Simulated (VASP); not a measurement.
# Li (Fm-3m) in VASP: a series of runs, part 2 of 2

VASP 6.6.1. The steps go on from the part before.

### 5 Single point, PBE

This run uses another cell than the first one, of 21.36 Å³/atom, 1.093 times its volume.

File INCAR:

```
SYSTEM = Li
PREC = Accurate ; ENCUT = 520
EDIFF = 1E-6 ; ISMEAR = 0
SIGMA = 0.1 ; LREAL = .False.
LASPH = .True. ; NELM = 80
ALGO = Normal ; ISIF = 2
LWAVE = .False. ; LCHARG = .True.
GGA = PE ; LELF = .True.
LVHAR = .True. ; NBANDS = 8
```

File KPOINTS:

```
Automatic mesh
0
Gamma
  16 16 16
  0 0 0
```

File POSCAR:

```
Li
1.0
    0.0000000000      2.2022130069      2.2022130069
    2.2022130069      0.0000000000      2.2022130069
    2.2022130069      2.2022130069      0.0000000000
Li
1
Direct
    0.0000000000      0.0000000000      0.0000000000
```

Potentials or basis: VASP PAW PBE potentials, release 64 (Li_sv).

On the command line:

```sh
cat potpaw_PBE.64/Li_sv/POTCAR > POTCAR
mpirun -np 1 vasp_std > vasp.out
```

OUTCAR:

```text
SYSTEM = Li
   PREC = Accurate
   ENCUT = 520
   EDIFF = 1E-6
   ISMEAR = 0
   LREAL = .False.
   LASPH = .True.
   NELM = 80
   ISIF = 2
   GGA = PE

 ion  position               nearest neighbor table
   1  0.000  0.000  0.000-

  LATTYP: Found a face centered cubic cell.
 ALAT       =     4.4044260138

  Lattice vectors:

 A1 = (   0.0000000000,   2.2022130069,   2.2022130069)
 A2 = (   2.2022130069,   0.0000000000,   2.2022130069)
 A3 = (   2.2022130069,   2.2022130069,   0.0000000000)

Analysis of symmetry for initial positions (statically):
=====================================================================
 Subroutine PRICEL returns:
 Original cell was already a primitive cell.

 Routine SETGRP: Setting up the symmetry group for a
 face centered cubic supercell.

 Subroutine GETGRP returns: Found 48 space group operations
 (whereof 48 operations were pure point group operations)
 out of a pool of 48 trial point group operations.

The static configuration has the point symmetry O_h .

Analysis of symmetry for dynamics (positions and initial velocities):
=====================================================================
 Subroutine PRICEL returns:
[... 154 lines left out ...]
  energy without entropy =       -1.90455800  energy(sigma->0) =       -1.90568003

 E-fermi :   0.4606     XC(G=0):  -6.9178

 val. band max:        0.3869952391   @ k =   0.4375   0.3750   0.0625
 cond. band min:       0.4775294245   @ k =   0.4375   0.3125   0.0000
 fundamental gap:      0.0905341854
 Fermi energy:         0.4605629518

 k-point     1 :       0.0000    0.0000    0.0000
  band No.  band energies     occupation
      1     -46.1345      2.00000
      2      -3.0093      2.00000
      3      14.3089      0.00000
      4      14.3089      0.00000
      5      14.3089      0.00000
      6      18.1150      0.00000
      7      18.1150      0.00000
      8      18.1150      0.00000
[... 243 lines left out ...]
 k-point    24 :      -0.0625    0.0625    0.0000
  band No.  band energies     occupation
      1     -46.1331      2.00000
      2      -2.8267      2.00000
      3      12.9429      0.00000
      4      13.1586      0.00000
      5      14.3745      0.00000
      6      17.1413      0.00000
      7      18.3566      0.00000
      8      19.4538      0.00000

 [... further k-points ...]
[... 5 lines left out ...]
  --------------------------------------------------------------------------------------
  -------------------------------------------------------------------------------------
  Total       -0.1014288     -0.1014288     -0.1014288      0.0000000     -0.0000000      0.0000000
  in kB       -7.6078873     -7.6078873     -7.6078873      0.0000000     -0.0000000      0.0000000
  external PRESSURE =      -7.6078873 kB  Pullay stress =       0.0000000 kB

 VOLUME and BASIS-vectors are now :
 -----------------------------------------------------------------------------
  energy-cutoff  :      520.00
  volume of cell :       21.36
      direct lattice vectors                 reciprocal lattice vectors
     0.000000000  2.202213007  2.202213007    -0.227044341  0.227044341  0.227044341
     2.202213007  0.000000000  2.202213007     0.227044341 -0.227044341  0.227044341
     2.202213007  2.202213007  0.000000000     0.227044341  0.227044341 -0.227044341

 POSITION                                       TOTAL-FORCE (eV/Angst)
 -----------------------------------------------------------------------------------
      0.00000      0.00000      0.00000         0.000000      0.000000      0.000000
 -----------------------------------------------------------------------------------
    total drift:                               -0.000000      0.000000     -0.000000

  FREE ENERGIE OF THE ION-ELECTRON SYSTEM (eV)
  ---------------------------------------------------
  free  energy   TOTEN  =        -1.9068020641 eV

  energy  without entropy=       -1.9045579959  energy(sigma->0) =       -1.90568003
```

OSZICAR:

```text
N       E                     dE             d eps       ncg     rms          rms(c)
DAV:   1    -0.438214762594E-01   -0.43821E-01   -0.70560E+02  2328   0.258E+02
DAV:   2    -0.187365457365E+01   -0.18298E+01   -0.17958E+01  3344   0.360E+01
DAV:   3    -0.190795602425E+01   -0.34301E-01   -0.34279E-01  2592   0.353E+00
DAV:   4    -0.190857719049E+01   -0.62117E-03   -0.62113E-03  3744   0.392E-01
DAV:   5    -0.190857767763E+01   -0.48714E-06   -0.48714E-06  2744   0.116E-02    0.247E-01
DAV:   6    -0.190738559044E+01    0.11921E-02   -0.27943E-04  3752   0.684E-02    0.140E-01
DAV:   7    -0.190680260249E+01    0.58299E-03   -0.66979E-04  3680   0.103E-01    0.278E-02
DAV:   8    -0.190680206411E+01    0.53837E-06   -0.79624E-06  2712   0.187E-02
   1 F= -.19068021E+01 E0= -.19056800E+01  d E =-.224407E-02
```

Wall time 19 s (1 thread of Intel Xeon 8259CL, shared host); peak memory 0.14 GiB.

Results:

| Property | Result |
| --- | --- |
| Free energy | -1.9068 eV |
| Band gap on the k mesh | none (metal or under the smearing width) |

Caveat: the cutoff is under 1.25 times the usual one of these potentials, so pressure, stress and relaxed cells hold a basis-set (Pulay) error.

### 6 Overview

```csv
cell,gap on the mesh (eV)
"Fm-3m, 19.55 Å³/atom",none
"Fm-3m, 20.15 Å³/atom",none
"Fm-3m, 20.76 Å³/atom",none
"Fm-3m, 21.36 Å³/atom",none
```

Alike in all rows: task single point; level PBE; potentials or basis VASP PAW PBE potentials, release 64 (Li_sv); no spin polarisation; k mesh 16 × 16 × 16; cutoff (eV) 520; smearing gaussian 0.1 eV.

Every run on the cell as given and a fine mesh finds a metal.

Caveats: the cutoff is under 1.25 times the usual one of these potentials, so pressure, stress and relaxed cells hold a basis-set (Pulay) error.

Total energies depend on the potentials used, so only differences within one code and one set of settings carry meaning.
